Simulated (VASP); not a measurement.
# LaAu3 (Fm-3m) in VASP: further runs, part 2 of 2

VASP 6.6.1. The steps go on from the part before.

## 3. Single point, PBEsol

This run uses another cell than the first one, of 22.41 Å³/atom, 1.042 times its volume.

INCAR

```
PREC     = Accurate       # precision mode
ENCUT    = 520            # plane-wave cutoff, eV
EDIFF    = 1E-6           # SCF threshold, eV
ISMEAR   = 1              # smearing method
SIGMA    = 0.1            # smearing width, eV
LREAL    = F              # projectors in reciprocal space
LASPH    = T              # aspherical terms in the spheres
NELM     = 80             # most SCF steps
ALGO     = Normal         # electronic algorithm
ISIF     = 2              # what is computed and relaxed
LWAVE    = F              # write WAVECAR
LCHARG   = T              # write CHGCAR
GGA      = PS             # functional
LELF     = T              # ELF
LVHAR    = T            
NBANDS   = 30             # bands
```

KPOINTS

```
regular mesh
0
Gamma
  6 6 6
```

POSCAR

```
LaAu3
1.0
    0.0000000000      3.5519670000      3.5519670000
    3.5519670000      0.0000000000      3.5519670000
    3.5519670000      3.5519670000      0.0000000000
La Au
1 3
Direct
    0.0000000000      0.0000000000      0.0000000000
    0.2500000000      0.2500000000      0.2500000000
    0.7500000000      0.7500000000      0.7500000000
    0.5000000000      0.5000000000      0.5000000000
```

Potentials or basis: VASP PAW PBE potentials, release 64 (La, Au).

On the command line:

```bash
$ cat potpaw_PBE.64/La/POTCAR potpaw_PBE.64/Au/POTCAR > POTCAR
$ mpirun -np 1 vasp_std > vasp.out
```

OUTCAR:

```text
PREC = Accurate
   ENCUT = 520
   EDIFF = 1E-6
   ISMEAR = 1
   LREAL = F
   LASPH = T
   NELM = 80
   ISIF = 2
   GGA = PS

 ion  position               nearest neighbor table
   1  0.000  0.000  0.000-   2 3.08   3 3.08   3 3.08   3 3.08   3 3.08   2 3.08   2 3.08   2 3.08
                             4 3.55   4 3.55   4 3.55   4 3.55   4 3.55   4 3.55
   2  0.250  0.250  0.250-   1 3.08   4 3.08   1 3.08   1 3.08   1 3.08   4 3.08   4 3.08   4 3.08
                             3 3.55   3 3.55   3 3.55   3 3.55   3 3.55   3 3.55
   3  0.750  0.750  0.750-   1 3.08   4 3.08   4 3.08   4 3.08   4 3.08   1 3.08   1 3.08   1 3.08
                             2 3.55   2 3.55   2 3.55   2 3.55   2 3.55   2 3.55
   4  0.500  0.500  0.500-   2 3.08   3 3.08   2 3.08   2 3.08   2 3.08   3 3.08   3 3.08   3 3.08
                             1 3.55   1 3.55   1 3.55   1 3.55   1 3.55   1 3.55

  LATTYP: Found a face centered cubic cell.
 ALAT       =     7.1039340000

  Lattice vectors:

 A1 = (   0.0000000000,   3.5519670000,   3.5519670000)
 A2 = (   3.5519670000,   0.0000000000,   3.5519670000)
 A3 = (   3.5519670000,   3.5519670000,   0.0000000000)

Analysis of symmetry for initial positions (statically):
=====================================================================
 Subroutine PRICEL returns:
 Original cell was already a primitive cell.

 Routine SETGRP: Setting up the symmetry group for a
 face centered cubic supercell.

 Subroutine GETGRP returns: Found 48 space group operations
 (whereof 48 operations were pure point group operations)
 out of a pool of 48 trial point group operations.

The static configuration has the point symmetry O_h .

Analysis of symmetry for dynamics (positions and initial velocities):
=====================================================================
 Subroutine PRICEL returns:
 Original cell was already a primitive cell.

 Routine SETGRP: Setting up the symmetry group for a
 face centered cubic supercell.

 Subroutine GETGRP returns: Found 48 space group operations
 (whereof 48 operations were pure point group operations)
 out of a pool of 48 trial point group operations.

[... 117 lines left out ...]
  Fermi-wavevector in a.u.,A,eV,Ry     =   1.291458  2.440501 22.692648  1.667863
  Thomas-Fermi vector in A             =   2.423226
   LORBIT       =      0    0 simple, 1 ext, 2 COOP (PROOUT), +10 PAW based schemes
   GGA     = PS    functional components
   LHFCALC =     F    Hartree Fock is set to
   AEXX    =    0.0000 exact exchange contribution
   IVDW    =     0    specifies the selected vdW correction
   LEPSILON=     F    determine dielectric tensor
   LRPA    =     F    only Hartree local field effects (RPA)
 non-spin polarized calculation
 Methfessel and Paxton  Order N= 1 SIGMA  =   0.10
  energy-cutoff  :      520.00
  volume of cell :       89.63
 maximum number of plane-waves:      2450
 NGX is ok and might be reduce to    40
   NGX = 19   NGY = 19   NGZ = 19

 number of electron      44.0000000 magnetization

 Free energy of the ion-electron system (eV)
  ---------------------------------------------------
  ext. energy  EPLUGINS =         0.00000000
  ---------------------------------------------------
  free energy    TOTEN  =       -19.53506667 eV

  energy without entropy =      -19.53351467  energy(sigma->0) =      -19.53454933

 E-fermi :   8.2242     XC(G=0): -11.4879

 val. band max:        8.2125777767   @ k =  -0.3333   0.3333   0.1667
 cond. band min:       8.4563177373   @ k =   0.3333   0.3333   0.0000
 fundamental gap:      0.2437399606
 Fermi energy:         8.2242378949

 k-point     1 :       0.0000    0.0000    0.0000
  band No.  band energies     occupation
      1     -24.2640      2.00000
      2      -8.0702      2.00000
      3      -8.0702      2.00000
      4      -8.0702      2.00000
      5       0.7726      2.00000
      6       2.6968      2.00000
[... 517 lines left out ...]
     29      10.6556      0.00000
     30      10.6941      0.00000

------------------------ aborting loop because EDIFF is reached ----------------------------------------

  FORCE on cell =-STRESS in cart. coord.  units (eV):
  Direction    XX          YY          ZZ          XY          YZ          ZX
  --------------------------------------------------------------------------------------
  -------------------------------------------------------------------------------------
  Total       -2.2736330     -2.2736330     -2.2736330      0.0000000      0.0000000      0.0000000
  in kB      -40.6437888    -40.6437888    -40.6437888      0.0000000      0.0000000      0.0000000
  external PRESSURE =     -40.6437888 kB  Pullay stress =       0.0000000 kB

 VOLUME and BASIS-vectors are now :
 -----------------------------------------------------------------------------
  energy-cutoff  :      520.00
  volume of cell :       89.63
      direct lattice vectors                 reciprocal lattice vectors
     0.000000000  3.551967000  3.551967000    -0.140767074  0.140767074  0.140767074
     3.551967000  0.000000000  3.551967000     0.140767074 -0.140767074  0.140767074
     3.551967000  3.551967000  0.000000000     0.140767074  0.140767074 -0.140767074

 POSITION                                       TOTAL-FORCE (eV/Angst)
 -----------------------------------------------------------------------------------
      0.00000      0.00000      0.00000        -0.000000      0.000000      0.000000
      1.77598      1.77598      1.77598         0.000000      0.000000      0.000000
      5.32795      5.32795      5.32795        -0.000000     -0.000000     -0.000000
      3.55197      3.55197      3.55197        -0.000000      0.000000      0.000000
 -----------------------------------------------------------------------------------
    total drift:                               -0.000000      0.000000      0.000000

  FREE ENERGIE OF THE ION-ELECTRON SYSTEM (eV)
  ---------------------------------------------------
  free  energy   TOTEN  =       -19.5350666690 eV

  energy  without entropy=      -19.5335146660  energy(sigma->0) =      -19.53454933
```

OSZICAR:

```text
N       E                     dE             d eps       ncg     rms          rms(c)
DAV:   1     0.344162487302E+03    0.34416E+03   -0.18955E+04  1054   0.205E+03
DAV:   2     0.333370296494E+02   -0.31083E+03   -0.28390E+03  1116   0.352E+02
DAV:   3    -0.176675064162E+02   -0.51005E+02   -0.43285E+02  1362   0.123E+02
DAV:   4    -0.217192409233E+02   -0.40517E+01   -0.39629E+01  1598   0.363E+01
[... 19 lines left out ...]
DAV:  24    -0.195350502406E+02   -0.51539E-04   -0.82083E-05  1384   0.420E-02    0.482E-02
DAV:  25    -0.195350676600E+02   -0.17419E-04   -0.22388E-05  1730   0.194E-02    0.493E-02
DAV:  26    -0.195350727713E+02   -0.51113E-05   -0.20074E-06   984   0.652E-03    0.490E-02
DAV:  27    -0.195350669654E+02    0.58060E-05   -0.62819E-07   924   0.722E-03    0.477E-02
DAV:  28    -0.195350666690E+02    0.29634E-06   -0.11160E-07   504   0.268E-03
   1 F= -.19535067E+02 E0= -.19534549E+02  d E =-.155200E-02
```

stdout:

```text
POSCAR found type information on POSCAR LaAu
 POSCAR found :  2 types and       4 ions
 scaLAPACK will be used
 -----------------------------------------------------------------------------
|                                                                             |
|                                                                             |
|     You enforced a specific xc type in the INCAR file but a different       |
|     I HOPE YOU KNOW WHAT YOU ARE DOING!                                     |
|                                                                             |
 -----------------------------------------------------------------------------

 LDA part: xc-table for (Slater+PW92), standard interpolation
 POSCAR, INCAR and KPOINTS ok, starting setup
 FFT: planning ... GRIDC
 FFT: planning ... GRID_SOFT
 FFT: planning ... GRID
 WAVECAR not read
 entering main loop
```

It used 190 s of CPU time on 1 thread of AMD EPYC 7R13 Processor (Zen 3), on a shared host.

Results:

| Item | Value |
| --- | --- |
| Free energy | -19.5351 eV |
| Pressure | -4.1 GPa |
| Band gap on the k mesh | zero (band 22 reaches 9.25 eV, above the bottom of band 23 at 7.76 eV) |

Levels at points of the mesh, in eV from the Fermi level:
```
           k point  band 18  band 19  band 20  band 21  band 22  band 23  band 24  band 25  band 26  band 27
(0.00, 0.00, 0.00)    -3.16    -3.05    -3.05    -0.06     1.03     1.03     1.03     1.95     1.95     1.95
(0.50, 0.00, 0.00)    -3.18    -2.79    -2.79    -2.13     0.46     0.46     0.94     2.27     2.27     2.39
(0.50, 0.50, 0.00)    -2.97    -2.97    -2.34    -2.33    -0.93     0.71     0.71     2.36     2.36     2.37
```

Caveat: the PAW data sets were made with another functional, which shifts forces and pressure a little; spin-orbit coupling is left out, which moves the levels of the heavy elements.

## 4. Single point, PBEsol

This run uses another cell than the first one, of 23.30 Å³/atom, 1.083 times its volume.

INCAR

```
SYSTEM = LaAu3
  PREC = Accurate
  ENCUT = 520
  EDIFF = 1E-7
  ISMEAR = 1
  SIGMA = 0.1
  LREAL = .False.
  LASPH = .True.
  NELM = 80
  ALGO = Normal
  ISIF = 2
  LWAVE = .False.
  LCHARG = .False.
  GGA = PS
  NBANDS = 30
```

KPOINTS

```
Automatic mesh
0
Gamma
  6 6 6
  0 0 0
```

POSCAR

```
LaAu3
1.0
    0.0000000000      3.5987087681      3.5987087681
    3.5987087681      0.0000000000      3.5987087681
    3.5987087681      3.5987087681      0.0000000000
La Au
1 3
Direct
    0.0000000000      0.0000000000      0.0000000000
    0.2500000000      0.2500000000      0.2500000000
    0.7500000000      0.7500000000      0.7500000000
    0.5000000000      0.5000000000      0.5000000000
```

On the command line:

```bash
$ cat potpaw_PBE.64/La/POTCAR potpaw_PBE.64/Au/POTCAR > POTCAR
$ mpirun -np 1 vasp_std > vasp.out
```

It used 270 s of CPU time on 1 thread of AMD EPYC 7R13 Processor (Zen 3) (shared host).

Results (log left out):

```
Free energy            : -19.4136 eV
Pressure               : -6.9 GPa
Band gap on the k mesh : zero (band 22 reaches 8.73 eV, above the bottom of band 23 at 7.31 eV)
```

Levels at points of the mesh, in eV from the Fermi level:
```
           k point  band 18  band 19  band 20  band 21  band 22  band 23  band 24  band 25  band 26  band 27
(0.00, 0.00, 0.00)    -3.11    -2.99    -2.99    -0.11     0.98     0.98     0.98     1.83     1.83     1.83
(0.50, 0.00, 0.00)    -3.11    -2.76    -2.76    -2.15     0.46     0.46     0.84     2.11     2.11     2.21
(0.50, 0.50, 0.00)    -2.91    -2.91    -2.35    -2.31    -0.97     0.69     0.69     2.19     2.19     2.20
```

Caveat: the PAW data sets were made with another functional, which shifts forces and pressure a little; spin-orbit coupling is left out, which moves the levels of the heavy elements.

## 5. Summary

| cell | gap on the mesh (eV) | pressure (GPa) |
| --- | --- | --- |
| a = 4.955 Å, angles 60.0°, 4 atoms | none | -0.3 |
| a = 5.023 Å, angles 60.0°, 4 atoms | none | -4.1 |
| a = 5.089 Å, angles 60.0°, 4 atoms | none | -6.9 |

Alike in all rows: task single point; level PBEsol; potentials or basis VASP PAW PBE potentials, release 64 (La, Au); no spin polarisation; k mesh 6 × 6 × 6; cutoff (eV) 520; smearing methfessel-paxton 0.1 eV.

Caveats: the PAW data sets were made with another functional, which shifts forces and pressure a little; spin-orbit coupling is left out, which moves the levels of the heavy elements.

Absolute energies hang on the potentials; compare differences alone.
